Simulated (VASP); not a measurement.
Wanted: the native input for a VASP 6.6.1 run.

* Task: electric field gradients
* Functional: PBE
* Potentials or basis: VASP PAW PBE potentials, release 64 (Rb_sv, B, H)
* Cutoff: 520 eV
* k mesh: 4 × 4 × 4
* Occupations: gaussian, width 0.01 eV
* Spin: no spin polarisation
* Dipole correction: no
* Further INCAR settings: LREAL = Auto; ALGO = Fast; EDIFF = 1e-08; NBANDS = 52

The structure of RbB6H6 lies in POSCAR:

```
RbB6H6
1.0
    0.0000000000      5.4250000000      5.4250000000
    5.4250000000      0.0000000000      5.4250000000
    5.4250000000      5.4250000000      0.0000000000
Rb B H
2 12 12
Direct
    0.2500000000      0.2500000000      0.2500000000
    0.7500000000      0.7500000000      0.7500000000
    0.2143081445      0.9489394063      0.0510605937
    0.9489394063      0.2143081445      0.7856918555
    0.7856918555      0.0510605937      0.9489394063
    0.0510605937      0.7856918555      0.2143081445
    0.0510605937      0.2143081445      0.9489394063
    0.7856918555      0.9489394063      0.2143081445
    0.9489394063      0.7856918555      0.0510605937
    0.2143081445      0.0510605937      0.7856918555
    0.9489394063      0.0510605937      0.2143081445
    0.2143081445      0.7856918555      0.9489394063
    0.0510605937      0.9489394063      0.7856918555
    0.7856918555      0.2143081445      0.0510605937
    0.3665032817      0.9110880548      0.0889119452
    0.9110880548      0.3665032817      0.6334967183
    0.6334967183      0.0889119452      0.9110880548
    0.0889119452      0.6334967183      0.3665032817
    0.0889119452      0.3665032817      0.9110880548
    0.6334967183      0.9110880548      0.3665032817
    0.9110880548      0.6334967183      0.0889119452
    0.3665032817      0.0889119452      0.6334967183
    0.9110880548      0.0889119452      0.3665032817
    0.3665032817      0.6334967183      0.9110880548
    0.0889119452      0.9110880548      0.6334967183
    0.6334967183      0.3665032817      0.0889119452
```

The cell comes from a database or a generator and needn't be the stable form of this composition.

One way to write it, as run:

INCAR

```
SYSTEM = RbB6H6
ALGO = Fast ; EDIFF = 1E-8
ENCUT = 520 ; GGA = PE
ISIF = 2 ; ISMEAR = 0
LASPH = .True. ; LCHARG = .False.
LEFG = .True. ; LREAL = Auto
LWAVE = .False. ; NBANDS = 52
NELM = 100 ; PREC = Accurate
SIGMA = 0.01
```

KPOINTS

```
k-points
0
Gamma
  4 4 4
  0 0 0
```

Potentials or basis: VASP PAW PBE potentials, release 64 (Rb_sv, B, H).

The run is started by

```bash
$ cat potpaw_PBE.64/Rb_sv/POTCAR potpaw_PBE.64/B/POTCAR potpaw_PBE.64/H/POTCAR > POTCAR
$ mpirun -np 1 vasp_std > vasp.out
```

It gave:

```yaml
Pressure: 0.5 GPa
Largest_force: 0.010 eV/Å
Band_gap_on_the_k_mesh: 5.56 eV, indirect (least direct gap 5.69 eV)
```

It took 7.6 min on 1 thread of Intel(R) Xeon(R) 6975P-C (Granite Rapids) (shared host), peak memory 0.53 GiB.
